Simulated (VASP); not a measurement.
# A slab model of the (0 0 1) face of CaSb2, part 2 of 2

Aim: model the (0 0 1) face of CaSb2 by a slab and find how far its highest filled level lies below the vacuum. The start is a computed cell from the Materials Project.

VASP 6.6.1; LDA; plane waves and PAW (Sb, Ca_pv).

So far. Step 2 (Surface relaxation): The run ended after 35 ionic steps, 0.168 eV below its first step, once the forces on the free atoms met EDIFFG = -0.03.

## 3. Vacuum level and density of states

A static run writes the electrostatic potential without exchange and correlation (LVHAR), which is flat in the vacuum and gives the level to count from. The dipole correction cancels the field that unlike faces would set up across the vacuum.

Contents of INCAR:

```
SYSTEM = CaSb3
PREC = Normal
ENCUT = 300
EDIFF = 1E-06
NELM = 120
ISMEAR = 0
SIGMA = 0.05
LREAL = .FALSE.
ALGO = Fast
GGA = CA
NBANDS = 43
LORBIT = 11
LWAVE = .FALSE.
LCHARG = .TRUE.
IDIPOL = 3
LDIPOL = .TRUE.
DIPOL = 0.5 0.5 0.494
LVHAR = .TRUE.
LVACPOTAV = .TRUE.
LELF = .TRUE.
NEDOS = 1500
```

Contents of POSCAR:

```
CaSb3
1.0
    4.2708039100      0.0000000000      0.0000000000
    0.0000000000      4.6967320623      0.0000000000
    0.0000000000      0.0000000000     24.1108347405
Sb Ca
6 2
Direct
    0.2500000000      0.7759560500      0.3110634700
    0.7500000000      0.3599120300      0.3252285500
    0.2500000000      0.3524509500      0.4574564600
    0.7500000000      0.2849793803      0.5428101708
    0.2500000000      0.2905466049      0.6583162097
    0.7500000000      0.8848009314      0.6695426333
    0.7500000000      0.8528806800      0.4228147900
    0.2500000000      0.7933102918      0.5622519895
```

Contents of KPOINTS:

```
Automatic mesh
0
Gamma
4 3 1
0 0 0
```

Potentials, in the order of the species: Sb and Ca_pv (LDA family, release 64).

Command:

```
mpirun -np 2 vasp_std
```

Output:

```text
[banner, memory and clock lines left out]
running    2 mpi-ranks, on    1 nodes
 distrk:  each k-point on    2 cores,    1 groups
 distr:  one band on    1 cores,    2 groups

 POSCAR found type information on POSCAR SbCa
 POSCAR found :  2 types and       8 ions
 LDA part: xc-table for (Slater(with rela. corr.)+CA(PZ))
 , standard interpolation
|                                                                             |
|           W    W    AA    RRRRR   N    N  II  N    N   GGGG   !!!           |
|           W    W   A  A   R    R  NN   N  II  NN   N  G    G  !!!           |
|           W    W  A    A  R    R  N N  N  II  N N  N  G       !!!           |
|           W WW W  AAAAAA  RRRRR   N  N N  II  N  N N  G  GGG   !            |
|           WW  WW  A    A  R   R   N   NN  II  N   NN  G    G                |
|           W    W  A    A  R    R  N    N  II  N    N   GGGG   !!!           |
|                                                                             |
|     The number of bands has been changed from the values supplied in        |
|     The orbitals not found in the WAVECAR file will be initialized with     |
|     random numbers, which is usually adequate. For correlated               |
|     calculations, however, you should redo the groundstate calculation.     |
|     I found NBANDS = 43. Now, NBANDS = 44.                                  |
|                                                                             |

 POSCAR, INCAR and KPOINTS ok, starting setup
 FFT: planning ... GRIDC
 FFT: planning ... GRID_SOFT
 FFT: planning ... GRID
 WAVECAR not read
 entering main loop
       N       E                     dE             d eps       ncg     rms          rms(c)
DAV:   1     0.359200740775E+03    0.35920E+03   -0.10736E+04   688   0.704E+02
DAV:   2     0.286779001202E+02   -0.33052E+03   -0.31312E+03   540   0.281E+02
DAV:   3    -0.311528027517E+02   -0.59831E+02   -0.57858E+02   744   0.970E+01
DAV:   4    -0.360126819752E+02   -0.48599E+01   -0.48325E+01   752   0.326E+01
DAV:   5    -0.363007682999E+02   -0.28809E+00   -0.28803E+00   832   0.793E+00    0.597E+00
RMM:   6    -0.360419686818E+02    0.25880E+00   -0.37185E-01   941   0.302E+00    0.343E+00
RMM:   7    -0.373743806252E+02   -0.13324E+01   -0.25574E-01   962   0.171E+00    0.320E+00
RMM:   8    -0.360098531877E+02    0.13645E+01   -0.13283E-01   993   0.137E+00    0.871E-01
RMM:   9    -0.359724895225E+02    0.37364E-01   -0.16652E-02   971   0.645E-01    0.258E-01
RMM:  10    -0.359693630215E+02    0.31265E-02   -0.39930E-03   996   0.293E-01    0.148E-01
RMM:  11    -0.359691554502E+02    0.20757E-03   -0.18333E-03  1008   0.171E-01    0.643E-02
RMM:  12    -0.359694577160E+02   -0.30227E-03   -0.60937E-04   996   0.971E-02    0.251E-02
RMM:  13    -0.359696251117E+02   -0.16740E-03   -0.16425E-04  1017   0.518E-02    0.152E-02
RMM:  14    -0.359699376729E+02   -0.31256E-03   -0.89585E-05   907   0.305E-02    0.105E-02
RMM:  15    -0.359700255400E+02   -0.87867E-04   -0.40796E-05   940   0.197E-02    0.503E-03
RMM:  16    -0.359701225266E+02   -0.96987E-04   -0.22246E-05   851   0.139E-02    0.281E-03
RMM:  17    -0.359701461147E+02   -0.23588E-04   -0.98591E-06   822   0.887E-03    0.167E-03
RMM:  18    -0.359701725106E+02   -0.26396E-04   -0.43263E-06   725   0.772E-03    0.119E-03
RMM:  19    -0.359701882646E+02   -0.15754E-04   -0.22098E-06   699   0.676E-03    0.121E-03
RMM:  20    -0.359702021845E+02   -0.13920E-04   -0.12403E-06   664   0.623E-03    0.577E-04
RMM:  21    -0.359702092838E+02   -0.70993E-05   -0.11012E-06   646   0.643E-03    0.297E-04
RMM:  22    -0.359702154399E+02   -0.61561E-05   -0.12080E-06   610   0.641E-03    0.170E-04
RMM:  23    -0.359702172890E+02   -0.18491E-05   -0.65135E-07   537   0.427E-03    0.130E-04
RMM:  24    -0.359702174992E+02   -0.21026E-06   -0.54363E-07   493   0.427E-03
|                                                                             |
|           W    W    AA    RRRRR   N    N  II  N    N   GGGG   !!!           |
|           W    W   A  A   R    R  NN   N  II  NN   N  G    G  !!!           |
|           W    W  A    A  R    R  N N  N  II  N N  N  G       !!!           |
|           W WW W  AAAAAA  RRRRR   N  N N  II  N  N N  G  GGG   !            |
|           WW  WW  A    A  R   R   N   NN  II  N   NN  G    G                |
|           W    W  A    A  R    R  N    N  II  N    N   GGGG   !!!           |
|                                                                             |
|     Did not find any points to average over, which means that no vacuum     |
|     field-free region was found. Please increase the size of  your cell     |
|     in the dimension of the dipole correction to obtain accurate            |
|     workfunction values.                                                    |
|                                                                             |

   1 F= -.35970217E+02 E0= -.35966873E+02  d E =-.668894E-02
```

It took 46 s on 2 MPI ranks of AMD EPYC 7R43, shared host; peak memory 0.25 GiB; 89 s of CPU time.

Parts of OUTCAR (step 3):

```text
 Subroutine GETGRP returns: Found  2 space group operations
 (whereof  1 operations were pure point group operations)

The static configuration has the point symmetry C_1 .
 The point group associated with its full space group is C_1h.

 Found      6 irreducible k-points:

   k-points           NKPTS =      6   k-points in BZ     NKDIM =      6   number of bands    NBANDS=     44

   NELECT =      46.0000    total number of electrons

 dipolmoment           0.000000      0.000000     -0.013032 electrons x Angstroem

 E-fermi :   0.3524

 k-point     1 :       0.0000    0.0000    0.0000
  band No.  band energies     occupation
    ...
     18      -1.7712      2.00000
     19      -1.6989      2.00000
     20      -1.4806      2.00000
     21      -0.5245      2.00000
     22       0.0040      2.00000
     23       0.3773      0.47981
     24       0.9830      0.00000
     25       1.7585      0.00000
     26       1.8150      0.00000
     27       2.1028      0.00000
    ...

 k-point     2 :       0.2500    0.0000    0.0000
  band No.  band energies     occupation
    ...
     18      -1.5394      2.00000
     19      -1.4139      2.00000
     20      -1.3223      2.00000
     21      -1.0216      2.00000
     22      -0.1864      2.00000
     23       0.4038      0.14550
     24       0.5424      0.00000
     25       1.6292      0.00000
     26       1.7896      0.00000
     27       2.0543      0.00000
    ...

  Total       -5.5554270     -5.4263566     -1.3424250      0.0000000     -0.2046846      0.0000000
  in kB      -18.4039212    -17.9763390     -4.4471619      0.0000000     -0.6780755      0.0000000
  external PRESSURE =     -13.6091407 kB  Pullay stress =       0.0000000 kB

 POSITION                                       TOTAL-FORCE (eV/Angst)
 -----------------------------------------------------------------------------------
      1.06770      3.64446      7.50000         0.000000     -0.311726      0.344716
      3.20310      1.69041      7.84153         0.000000      0.364329      0.061277
      1.06770      1.65537     11.02966         0.000000     -0.101236     -0.334941
      3.20310      1.33847     13.08761         0.000000      0.011785      0.008997
      1.06770      1.36462     15.87255         0.000000      0.006618      0.000778
      3.20310      4.15567     16.14323         0.000000     -0.021997     -0.009780
      3.20310      4.00575     10.19442         0.000000      0.065651     -0.089745
      1.06770      3.72597     13.55636         0.000000     -0.013425      0.018698
 -----------------------------------------------------------------------------------
    total drift:                               -0.000000     -0.000239     -0.000488

  FREE ENERGIE OF THE ION-ELECTRON SYSTEM (eV)
  ---------------------------------------------------
  free  energy   TOTEN  =       -35.9702174992 eV

  energy  without entropy=      -35.9635285609  energy(sigma->0) =      -35.96687303

 vacuum level on the upper side and lower side of the slab         5.345         5.462

[... 6 parts as in an earlier step ...]

[... 6 further parts left out ...]
```

Numbers from this step:

| Item | Value |
| --- | --- |
| electronic cycles | 24 |
| Fermi energy | 0.3524 eV |
| DOS at the Fermi level | 5.129 states/eV/cell |
| dipole moment | 0, 0, -0.01303 e·Å |
| vacuum levels | 5.345, 5.462 eV |
| work functions of the upper and lower face | 4.993, 5.110 eV |

The density of states has structure finer than the step of the table below, so its rows give means over 1 eV, whole bins alone (the curve runs from -12.0 to 7.99 eV). Peaks (eV: height): total 3.2: 16.9, 4.1: 22.9, 4.3: 21.8, 5.0: 18.0; Sb s -10.1: 4.66, -8.1: 5.04, -7.8: 4.32, -7.6: 5.07; Sb p -4.0: 4.22, -1.8: 4.15, -1.2: 4.85, 5.0: 4.04; Ca s -4.0: 0.966, 2.6: 1.21, 4.1: 0.892, 4.5: 0.604; Ca d 3.2: 8.04, 3.7: 7.88, 4.1: 12.0, 4.3: 12.9.

Density of states against energy, zero at the Fermi level; means over each step; values in states/eV/cell:

| energy (eV) | total | Sb s | Sb p | Ca s | Ca d |
| --- | --- | --- | --- | --- | --- |
| -11 | 2.05 | 1.04 | 0.0331 | 0.0229 | 0.00480 |
| -10 | 2.82 | 1.49 | 0.0677 | 0.00988 | 0.0139 |
| -9 | 2.38 | 1.32 | 0.0649 | 0.00618 | 0.0158 |
| -8 | 3.28 | 1.89 | 0.0777 | 0.00966 | 0.0286 |
| -7 | 1.00 | 0.589 | 0.0373 | 0.00490 | 0.00520 |
| -6 | 0.336 | 0.232 | 0.00398 | 6.1e-5 | 0.00213 |
| -5 | 0 | 0 | 0 | 0 | 0 |
| -4 | 4.33 | 0.109 | 1.27 | 0.178 | 0.0872 |
| -3 | 3.40 | 0.0820 | 1.05 | 0.0552 | 0.0644 |
| -2 | 6.97 | 0.194 | 2.20 | 0.0878 | 0.351 |
| -1 | 5.24 | 0.209 | 1.70 | 0.0319 | 0.315 |
| 0 | 3.88 | 0.0924 | 1.15 | 0.0199 | 0.388 |
| 1 | 2.97 | 0.0923 | 0.793 | 0.0594 | 0.434 |
| 2 | 6.75 | 0.267 | 1.89 | 0.0937 | 1.01 |
| 3 | 7.53 | 0.154 | 0.800 | 0.273 | 3.23 |
| 4 | 11.6 | 0.174 | 1.12 | 0.272 | 6.06 |
| 5 | 8.51 | 0.106 | 1.28 | 0.141 | 2.59 |
| 6 | 2.71 | 0.0291 | 0.267 | 0.0696 | 0.577 |
| 7 | 0.186 | 6.7e-4 | 0.0185 | 8.2e-5 | 0.0616 |

The planar average of the electrostatic potential oscillates, so the rows of the table below give means over windows of 1 Å about each position, cut where the curve ends. Its maxima inside the range that stand out by 2 % of the span (Å: eV): 9.0: 1.32, 12.1: -0.571, 14.6: 0.711. Its minima: 7.7: -18.2, 10.8: -11.2, 13.2: -13.1, 16.0: -18.7.

Zero at the Fermi level. The planar average of the electrostatic potential by height; means over each step:

| height (Å) | planar average of the electrostatic potential (eV) |
| --- | --- |
| 0 | 5.11 |
| 1 | 5.11 |
| 2 | 5.11 |
| 3 | 5.11 |
| 4 | 5.10 |
| 5 | 5.03 |
| 6 | 3.96 |
| 7 | -7.25 |
| 8 | -13.4 |
| 9 | 0.206 |
| 10 | -4.37 |
| 11 | -9.76 |
| 12 | -2.54 |
| 13 | -10.8 |
| 14 | -4.57 |
| 15 | -2.68 |
| 16 | -16.2 |
| 17 | -1.59 |
| 18 | 4.51 |
| 19 | 4.96 |
| 20 | 4.99 |
| 21 | 4.99 |
| 22 | 4.99 |
| 23 | 4.99 |

Density of states in the PAW spheres, an atom over height of the layer and energy from the Fermi level.

Values in states/eV, 22 rows by 8 columns, each cell a mean:
```
0.16 0.22 0.24 0.18 0.13 0.21 0.15 0.14
0.39 0.33 0.32 0.21 0.21 0.25 0.24 0.38
0.40 0.19 0.26 0.24 0.22 0.31 0.18 0.38
0.32 0.25 0.13 0.19 0.15 0.10 0.21 0.20
0.48 0.59 0.25 0.29 0.24 0.24 0.51 0.41
0.49 0.50 0.25 0.35 0.25 0.22 0.40 0.38
0.38 0.48 0.28 0.46 0.44 0.35 0.51 0.48
0.18 0.20 0.19 0.42 0.45 0.24 0.29 0.28
0.09 0.10 0.07 0.24 0.27 0.11 0.21 0.19
0.17 0.18 0.09 0.27 0.29 0.11 0.16 0.15
0.27 0.32 0.14 0.23 0.22 0.11 0.14 0.12
0.17 0.20 0.19 0.45 0.49 0.26 0.33 0.25
0.03 0.03 0.10 0.25 0.30 0.16 0.21 0.21
0.00 0.00 0.00 0.00 0.00 0.00 0.00 0.00
0.00 0.00 0.00 0.00 0.00 0.00 0.00 0.00
0.00 0.00 0.00 0.00 0.00 0.00 0.00 0.00
0.14 0.14 0.00 0.00 0.00 0.00 0.04 0.04
0.02 0.01 0.00 0.00 0.00 0.00 0.10 0.10
0.00 0.00 0.00 0.00 0.00 0.00 0.00 0.00
0.30 0.27 0.01 0.01 0.01 0.00 0.03 0.03
0.22 0.23 0.01 0.11 0.11 0.02 0.36 0.33
0.52 0.47 0.02 0.19 0.20 0.03 0.55 0.53
```
Columns: height of the layer (Å) from 7.5 to 16.1 (not evenly spaced); rows upwards: energy from the Fermi level (eV) from -7.9 to 0.5.

Force by atom:

| atom | x (eV/Å) | y (eV/Å) | z (eV/Å) | size |
| --- | --- | --- | --- | --- |
| Sb1 | 0.000 | -0.312 | 0.345 | 0.465 |
| Sb2 | 0.000 | 0.364 | 0.061 | 0.369 |
| Sb3 | 0.000 | -0.101 | -0.335 | 0.350 |
| Sb4 | 0.000 | 0.012 | 0.009 | 0.015 |
| Sb5 | 0.000 | 0.007 | 0.001 | 0.007 |
| Sb6 | 0.000 | -0.022 | -0.010 | 0.024 |
| Ca7 | 0.000 | 0.066 | -0.090 | 0.111 |
| Ca8 | 0.000 | -0.013 | 0.019 | 0.023 |

Valence density in the cb plane at fractional x = 0.250, with atoms of Sb and Ca within 0.2 Å of it. It is the smooth field of the valence electrons, not physical close to the nuclei.

Values in e/Å³, 7 rows by 16 columns, each cell a mean:
```
 0.0  0.0  0.0  0.0  0.0  0.2  0.3  0.3  0.1  0.1  0.1  0.1  1.9  0.7  0.1  0.1
 0.0  0.0  0.0  0.0  0.0  0.3 -0.1  0.3  0.1  0.1  0.1  0.3  3.2  1.2  0.1  0.0
 0.0  0.0  0.0  0.0  0.0  0.2  0.3  0.2  0.1  0.2  0.2  0.1  0.8  0.3  0.1  0.1
 0.0  0.0  0.0  0.0  0.0  0.1  0.2  0.1  0.1  0.3  0.3  0.2  0.1  0.1  0.3  0.3
 0.0  0.0  0.0  0.0  0.0  0.0  0.1  0.1  0.1  0.2  0.0  0.2  0.1  0.2  0.2  0.2
 0.0  0.0  0.0  0.0  0.0  0.0  0.1  0.0  0.1  0.3  0.3  0.2  0.1  0.2  0.3  0.2
 0.0  0.0  0.0  0.0  0.0  0.1  0.2  0.1  0.1  0.1  0.2  0.1  0.1  0.1  0.2  0.2
```
Columns run along c (16.0 Å, from fractional 0.04 to 0.71 of the cell), rows up along b (4.7 Å). Atoms in or near the plane, at fractional coordinates: Sb at (0.31, 0.78), Sb at (0.46, 0.35), Sb at (0.66, 0.29), Ca at (0.56, 0.79).

ELF in the cb plane at fractional x = 0.250, with atoms of Sb and Ca within 0.2 Å of it. It is the smooth field of the valence electrons, not physical close to the nuclei.

Ten even steps from '0' (0.00) to '9' (0.93), each cell a mean:
```
00000000001357999999986311233210122221123321
00000000001468999888997421122100210022011110
00000000001468999867997421344411210012001000
00000000001357999877875324688741221121012211
00000000000135788877653136899973112211256665
00000000000013456665431148999985200013689998
00000000000000123333210268877776311136899999
00000000000000001111100268866775321247888789
00000000000000000000000379987775321247887689
00000000000000001111000269999874211136887788
00000000000001244554321147999863100014677777
00000000000124688888753225777631011111456654
```
Columns run along c (16.0 Å, from fractional 0.04 to 0.71 of the cell), rows up along b (4.7 Å). Atoms in or near the plane, at fractional coordinates: Sb at (0.31, 0.78), Sb at (0.46, 0.35), Sb at (0.66, 0.29), Ca at (0.56, 0.79).

Electrostatic potential energy in the cb plane at fractional x = 0.250, with atoms of Sb and Ca within 0.2 Å of it. With pseudopotentials it is smooth inside the atoms' cores, unlike the true potential.

Ten even steps from '0' (-82 eV) to '9' (5 eV), each cell a mean:
```
99999999999999997445899999999999876678999999
99999999999999983001699999999999864568999999
99999999999999971000489999999999754467999999
99999999999999983001699999999999865568999999
99999999999999997546899999988999987789999999
99999999999999999889999998644689999999998889
99999999999999999999999997200279999999863247
99999999999999999999999995000169999999830004
99999999999999999999999997200279999999720004
99999999999999999999999998644689999999841026
99999999999999999999999999988999999999986568
99999999999999999889999999999999988889999999
```
Columns run along c (16.0 Å, from fractional 0.04 to 0.71 of the cell; values clipped at the 3rd and 97th percentile), rows up along b (4.7 Å). Atoms in or near the plane, at fractional coordinates: Sb at (0.31, 0.78), Sb at (0.46, 0.35), Sb at (0.66, 0.29), Ca at (0.56, 0.79).

The density of states holds every band computed, so its fall toward the upper end of the range is no gap.

The map of layer states is cut here 0.5 eV above the Fermi level, so it leaves out the states above that.

The vacuum level lies 4.99 eV above the Fermi level at the upper face; the two faces differ by 0.12 eV, the step that the slab's dipole of -0.013 e·Å makes.

The program found no field-free point at its default tolerance, but its printed level agrees with the flat part of the planar average.

On this mesh the fine structure of the density of states is sampling noise, and high empty states may be cut by the number of bands.

## 4. Derived quantities

This step: slab, LDA; plane waves and PAW (VASP 6.6.1).

No new run; the numbers come from the runs before.

## 5. Results

| Property | Result |
| --- | --- |
| work function of the slab | 4.99 eV |

**Reading.** The work function is 4.99 eV at the upper face and 5.11 eV at the lower, which was held as cut. The slab's composition differs from the bulk's (CaSb2). The atom that ends on top (Sb) moved inwards by 0.47 Å. Spin-orbit coupling is left out, which matters for the heavy elements here. The cell in the plane was kept as given and was not relaxed here.

[Lines on the potential files, build, host, timing and source positions are cut from VASP's logs without a mark.]

[Logs are printed without paths, hosts, clocks, repeated set-up lines and the standing remarks that a program may print on its own settings, such as how far it seeks lower states.]

[Hosts, paths, dates, database ids (printed as entryN), source tags and the programs' standing remarks are cut or masked in the printed files.]

[In band tables of VASP the shares of atoms and orbitals are scaled to a sum of 1 inside the atoms' spheres.]

[Runs that stopped without an error message from VASP are left out.]

[VASP counts the dipole in electrons times Å, so a positive number points the physical dipole along −c.]
